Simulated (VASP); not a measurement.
# Tl11S2I8 (a cell with a defect) in VASP: a series of runs

Tl11S2I8 (a cell with a defect) is run at these levels: PBE; tasks: single point.

Program: VASP 6.6.1. These are calculated values, not measurements. Logs are shortened: lines on timing, memory, paths and dates and some standing lists are left out, and cuts for length are marked.

**1. The cell of the first run**

The cell holds a defect, 21 atoms: a = 9.521 Å, b = 9.521 Å, c = 10.037 Å, α = 90.00°, β = 90.00°, γ = 90.00°.

**2. Single point, PBE**

Input file INCAR:

```
PREC = Accurate
ENCUT = 400
EDIFF = 1E-6
ISMEAR = -1
SIGMA = 0.05
LREAL = F
LASPH = T
NELM = 120
ALGO = Normal
ISIF = 2
LWAVE = F
LCHARG = F
GGA = PE
NBANDS = 122
NELECT = 212.0
GGA_COMPAT = F
```

Input file KPOINTS:

```
Automatic mesh
0
Gamma
  1 1 1
```

Input file POSCAR:

```
Tl11S2I8
1.0
    9.5212330000      0.0000000000      0.0000000000
    0.0000000000      9.5212330000      0.0000000000
    0.0000000000      0.0000000000     10.0366710000
Tl S I
11 2 8
Direct
    0.5696531111      0.7964514680      0.4117699982
    0.4383570909      0.0517790080      0.6414078931
    0.5648218041      0.7993817607      0.1033211112
    0.0844743533      0.7741434329      0.5031847711
    0.9607474158      0.4817023173      0.5398303880
    0.2573511225      0.5264129131     -0.1230089140
    0.7532532814      0.3204416907      0.0290136042
   -0.0973298311     -0.0692662389      0.7774689436
    0.5552747212      0.6483298959      0.7158050712
    0.0136431910      0.0425155019      0.2054366433
    0.4778372717      0.2474574459      0.2083957918
    0.1433952934      0.0558331048      0.5736364179
    0.5295637655      0.5035377246     -0.0208136742
    0.3060527980      0.5290806348      0.4696079009
    0.6392659438      0.3463206919      0.6676018373
    0.3141714944      0.9238194255      0.8753699309
    0.9497194323      0.6242888920      0.8502321138
    0.6987225289      0.5050501337      0.3108102278
    0.3291800547      0.9649905637      0.2676983235
    0.7429709997      0.0403099052      0.3179938846
    0.0139372705      0.3506898739      0.2070108704
```

Potentials or basis: VASP PAW PBE potentials, release 64 (Tl_d, S, I).

Run with:

```bash
$ cat potpaw_PBE.64/Tl_d/POTCAR potpaw_PBE.64/S/POTCAR potpaw_PBE.64/I/POTCAR > POTCAR
$ mpirun -np 1 vasp_gam > vasp.out
```

OUTCAR:

```text
PREC = Accurate
   ENCUT = 400
   EDIFF = 1E-6
   ISMEAR = -1
   LREAL = F
   LASPH = T
   NELM = 120
   ISIF = 2
   GGA = PE
   NELECT = 212.0

 ion  position               nearest neighbor table
   1  0.570  0.796  0.412-  20 3.00   3 3.10  19 3.15  18 3.20   9 3.36   2 3.58  14 3.62
   2  0.438  0.052  0.641-  12 2.89  16 2.90  15 3.40   1 3.58   9 4.07
   3  0.565  0.799  0.103-   1 3.10  13 3.10  19 3.20  16 3.51  20 3.58  18 3.72
   4  0.084  0.774  0.503-  12 2.83   5 3.05  14 3.16   8 3.58  19 3.78  10 3.99
   5  0.961  0.482  0.540-   4 3.05  14 3.39  18 3.40  17 3.40  15 3.56  21 3.60
   6  0.257  0.526  0.877-  13 2.80  17 3.09   9 3.47  16 3.82
   7  0.753  0.320  0.029-  13 2.80  21 3.07  11 3.26  18 3.37  15 3.79  10 4.04
   8  0.903  0.931  0.777-  17 3.04  12 3.30   4 3.58
   9  0.555  0.648  0.716-  13 2.99  15 3.02   1 3.36   6 3.47  14 3.61  16 3.84   2 4.07
  10  0.014  0.043  0.205-  20 2.81  21 2.93  19 3.16   4 3.99   7 4.04
  11  0.478  0.247  0.208-  19 3.10   7 3.26  20 3.39  13 3.39  18 3.39
  12  0.143  0.056  0.574-   4 2.83   2 2.89   8 3.30
  13  0.530  0.504  0.979-   6 2.80   7 2.80   9 2.99   3 3.10  11 3.39
  14  0.306  0.529  0.470-   4 3.16   5 3.39   9 3.61   1 3.62
  15  0.639  0.346  0.668-   9 3.02   2 3.40   5 3.56   7 3.79
  16  0.314  0.924  0.875-   2 2.90   3 3.51   6 3.82   9 3.84
  17  0.950  0.624  0.850-   8 3.04   6 3.09   5 3.40
  18  0.699  0.505  0.311-   1 3.20   7 3.37  11 3.39   5 3.40  21 3.50   3 3.72
  19  0.329  0.965  0.268-  11 3.10   1 3.15  10 3.16   3 3.20   4 3.78
  20  0.743  0.040  0.318-  10 2.81   1 3.00  11 3.39   3 3.58
  21  0.014  0.351  0.207-  10 2.93   7 3.07  18 3.50   5 3.60

  LATTYP: Found a simple tetragonal cell.
 ALAT       =     9.5212330000
 C/A-ratio  =     1.0541356356

  Lattice vectors:

 A1 = (   9.5212330000,   0.0000000000,   0.0000000000)
 A2 = (   0.0000000000,   9.5212330000,   0.0000000000)
 A3 = (   0.0000000000,   0.0000000000,  10.0366710000)

Analysis of symmetry for initial positions (statically):
=====================================================================
 Subroutine PRICEL returns:
 Original cell was already a primitive cell.

 Routine SETGRP: Setting up the symmetry group for a
 simple tetragonal supercell.

 Subroutine GETGRP returns: Found  1 space group operations
 (whereof  1 operations were pure point group operations)
 out of a pool of 16 trial point group operations.

The static configuration has the point symmetry C_1 .

Analysis of symmetry for dynamics (positions and initial velocities):
=====================================================================
 Subroutine PRICEL returns:
 Original cell was already a primitive cell.

 Routine SETGRP: Setting up the symmetry group for a
 simple tetragonal supercell.

 Subroutine GETGRP returns: Found  1 space group operations
 (whereof  1 operations were pure point group operations)
 out of a pool of 16 trial point group operations.

The dynamic configuration has the point symmetry C_1 .

 Subroutine INISYM returns: Found  1 space group operations
 (whereof  1 operations are pure point group operations),
 and found     1 'primitive' translations

----------------------------------------------------------------------------------------

                                     Primitive cell

  volume of cell :     909.8631

  direct lattice vectors                    reciprocal lattice vectors
     9.521233000  0.000000000  0.000000000     0.105028414  0.000000000  0.000000000
     0.000000000  9.521233000  0.000000000     0.000000000  0.105028414  0.000000000
     0.000000000  0.000000000 10.036671000     0.000000000  0.000000000  0.099634630

  length of vectors
     9.521233000  9.521233000 10.036671000     0.105028414  0.105028414  0.099634630

  position of ions in fractional coordinates (direct lattice)
     0.569653111  0.796451468  0.411769998
     0.438357091  0.051779008  0.641407893
     0.564821804  0.799381761  0.103321111
     0.084474353  0.774143433  0.503184771
     0.960747416  0.481702317  0.539830388
     0.257351122  0.526412913  0.876991086
[... 13 lines left out ...]
     0.742971000  0.040309905  0.317993885
     0.013937271  0.350689874  0.207010870

  ion indices of the primitive-cell ions
   primitive index   ion index
                 1           1
                 2           2
                 3           3
                 4           4
                 5           5
                 6           6
[... 13 lines left out ...]
                20          20
                21          21

----------------------------------------------------------------------------------------

 KPOINTS: Automatic mesh

Automatic generation of k-mesh.
 Grid dimensions read from file:
 generate k-points for:    1    1    1

 Generating k-lattice:

  Cartesian coordinates                     Fractional coordinates (reciprocal lattice)
     0.105028414  0.000000000  0.000000000     1.000000000  0.000000000  0.000000000
     0.000000000  0.105028414  0.000000000     0.000000000  1.000000000  0.000000000
     0.000000000  0.000000000  0.099634630     0.000000000  0.000000000  1.000000000

  Length of vectors
     0.105028414  0.105028414  0.099634630

  Shift w.r.t. Gamma in fractional coordinates (k-lattice)
     0.000000000  0.000000000  0.000000000

 Subroutine IBZKPT returns following result:
 ===========================================

 Found      1 irreducible k-points:

 Following reciprocal coordinates:
            Coordinates               Weight
  0.000000  0.000000  0.000000      1.000000
   k-points           NKPTS =      1   k-points in BZ     NKDIM =      1   number of bands    NBANDS=    122
   number of dos      NEDOS =    301   number of ions     NIONS =     21
   total plane-waves  NPLWV = 286720
   dimension x,y,z NGX =    64 NGY =   64 NGZ =   70
   dimension x,y,z NGXF=   128 NGYF=  128 NGZF=  140
   ions per type =              11   2   8
   NGX,Y,Z   is equivalent  to a cutoff of  11.17, 11.17, 11.59 a.u.
   NGXF,Y,Z  is equivalent  to a cutoff of  22.35, 22.35, 23.19 a.u.
 SYSTEM =  unknown system
   PREC   = accura    normal or accurate (medium, high low for compatibility)
   ISTART =      0    job   : 0-new  1-cont  2-samecut
   ICHARG =      2    charge: 1-file 2-atom 10-const
   ISPIN  =      1    spin polarized calculation?
   LNONCOLLINEAR =      F non collinear calculations
   LSORBIT =      F    spin-orbit coupling
   LASPH  =      T    aspherical Exc in radial PAW
   ENCUT  =  400.0 eV  29.40 Ry    5.42 a.u.  15.53 15.53 16.37*2*pi/ulx,y,z
   NELM   =    120;   NELMIN=  2; NELMDL= -5     # of ELM steps
   EDIFF  = 0.1E-05   stopping-criterion for ELM
   LREAL  =      F    real-space projection
   EDIFFG = 0.1E-04   stopping-criterion for IOM
   NSW    =      0    number of steps for IOM
   IBRION =     -1    ionic relax: 0-MD 1-quasi-New 2-CG
   NFREE  =      0    steps in history (QN), initial steepest desc. (CG)
   ISIF   =      2    stress and relaxation
   ISYM   =      2    0-nonsym 1-usesym 2-fastsym
   POTIM  = 0.5000    time-step for ionic-motion
   TEBEG  =    0.0;   TEEND  =   0.0 temperature during run
   PSTRESS=    0.0 pullay stress
   NELECT =     212.0000    total number of electrons
   NUPDOWN=      -1.0000    fix difference up-down
   EMIN   =  10.00;   EMAX   =-10.00  energy-range for DOS
   EFERMI =   0.00;   METHOD = LEGACY
   ISMEAR =    -1;   SIGMA  =   0.05  broadening in eV -4-tet -1-fermi 0-gaus
   EFERMI_NEDOS =   21; number of points for ismear=-14 and -15
   IALGO  =     38    algorithm
   IMIX   =      4    mixing-type and parameters
     AMIX     =   0.40;   BMIX     =  1.00
     AMIX_MAG =   1.60;   BMIX_MAG =  1.00
  volume/ion in A,a.u.               =      43.33       292.38
  Fermi-wavevector in a.u.,A,eV,Ry     =   1.007383  1.903678 13.807480  1.014821
  Thomas-Fermi vector in A             =   2.140185
   LORBIT       =      0    0 simple, 1 ext, 2 COOP (PROOUT), +10 PAW based schemes
   GGA     = PE    functional components
   LHFCALC =     F    Hartree Fock is set to
   AEXX    =    0.0000 exact exchange contribution
   IVDW    =     0    specifies the selected vdW correction
   LEPSILON=     F    determine dielectric tensor
   LRPA    =     F    only Hartree local field effects (RPA)
 non-spin polarized calculation
  energy-cutoff  :      400.00
  volume of cell :      909.86
 maximum number of plane-waves:      8263
 NGX is ok and might be reduce to    64
   NGX = 31   NGY = 31   NGZ = 33

 number of electron     212.0000004 magnetization

 Free energy of the ion-electron system (eV)
  ---------------------------------------------------
  ext. energy  EPLUGINS =         0.00000000
  ---------------------------------------------------
  free energy    TOTEN  =       -47.45391158 eV

  energy without entropy =      -47.45386578  energy(sigma->0) =      -47.45388868

 E-fermi :   3.0301     XC(G=0):  -7.6953

 val. band max:        2.4824038570   @ k =   0.0000   0.0000   0.0000
 cond. band min:       3.5810228653   @ k =   0.0000   0.0000   0.0000
 fundamental gap:      1.0986190083
 Fermi energy:         3.0300642529

 k-point     1 :       0.0000    0.0000    0.0000
  band No.  band energies     occupation
      1     -10.5606      2.00000
      2     -10.2420      2.00000
      3     -10.2232      2.00000
      4     -10.0017      2.00000
      5      -9.8152      2.00000
      6      -9.7053      2.00000
[... 110 lines left out ...]
    117       5.4248      0.00000
    118       5.5554      0.00000
 [bands above 118 left out]

------------------------ aborting loop because EDIFF is reached ----------------------------------------

  FORCE on cell =-STRESS in cart. coord.  units (eV):
  Direction    XX          YY          ZZ          XY          YZ          ZX
  --------------------------------------------------------------------------------------
  -------------------------------------------------------------------------------------
  Total       29.2972230     19.1312115     17.8481484     -1.9381910     -1.7341720     -3.2926601
  in kB       51.5894580     33.6881359     31.4287910     -3.4129591     -3.0537021     -5.7980426
  external PRESSURE =      38.9021283 kB  Pullay stress =       0.0000000 kB

 VOLUME and BASIS-vectors are now :
 -----------------------------------------------------------------------------
  energy-cutoff  :      400.00
  volume of cell :      909.86
      direct lattice vectors                 reciprocal lattice vectors
     9.521233000  0.000000000  0.000000000     0.105028414  0.000000000  0.000000000
     0.000000000  9.521233000  0.000000000     0.000000000  0.105028414  0.000000000
     0.000000000  0.000000000 10.036671000     0.000000000  0.000000000  0.099634630

 POSITION                                       TOTAL-FORCE (eV/Angst)
 -----------------------------------------------------------------------------------
      5.42380      7.58320      4.13280        -0.229246     -0.695635      1.076855
      4.17370      0.49300      6.43760        -0.187588      0.347844     -1.131598
      5.37780      7.61110      1.03700         0.039493     -0.613779     -1.051848
      0.80430      7.37080      5.05030         0.021949      1.543005     -0.128505
      9.14750      4.58640      5.41810        -0.442975     -0.885420     -0.181886
      2.45030      5.01210      8.80207         0.532886     -0.437421      0.275450
[... 13 lines left out ...]
      7.07400      0.38380      3.19160        -1.223376      0.771135      0.337526
      0.13270      3.33900      2.07770         1.518907      0.758721      0.232410
 -----------------------------------------------------------------------------------
    total drift:                                0.000385     -0.000971      0.000082

  FREE ENERGIE OF THE ION-ELECTRON SYSTEM (eV)
  ---------------------------------------------------
  free  energy   TOTEN  =       -47.4539115832 eV

  energy  without entropy=      -47.4538657796  energy(sigma->0) =      -47.45388868
```

Run time: 2.3 min. Hardware: 1 thread of Intel Xeon (Emerald Rapids), shared host; peak memory 0.56 GiB.

What came out:

```
Free energy   : -47.4539 eV
Largest force : 1.714 eV/Å
```

Forces in eV/Å, atoms in the order of the input:
```
Tl  -0.229 -0.696  1.077
Tl  -0.188  0.348 -1.132
Tl   0.039 -0.614 -1.052
Tl   0.022  1.543 -0.129
Tl  -0.443 -0.885 -0.182
Tl   0.533 -0.437  0.275
Tl  -0.291 -0.053 -0.912
Tl   0.322  0.981 -0.263
Tl   0.278 -0.134  0.472
Tl   1.266 -0.794 -0.569
Tl  -0.136  0.615  0.060
S   -0.563 -0.934  0.113
S   -0.322  0.903 -0.181
I    0.238 -0.071  0.127
I    0.618 -0.557  0.011
I   -0.088 -0.618  1.129
I   -0.819 -0.182  0.158
I   -0.323  0.369  0.189
I   -0.209 -0.314  0.238
I   -1.223  0.771  0.338
I    1.519  0.759  0.232
```

Caveat: the k points lie up to 0.66 Å⁻¹ apart; the cell carries a net charge on a neutralising background, which shifts energy and pressure; the cell is charged against a uniform background, so pressure and absolute levels hang on convention; spin-orbit coupling is left out, which moves the levels of the heavy elements.

(Part 1 of 2 ends here.)
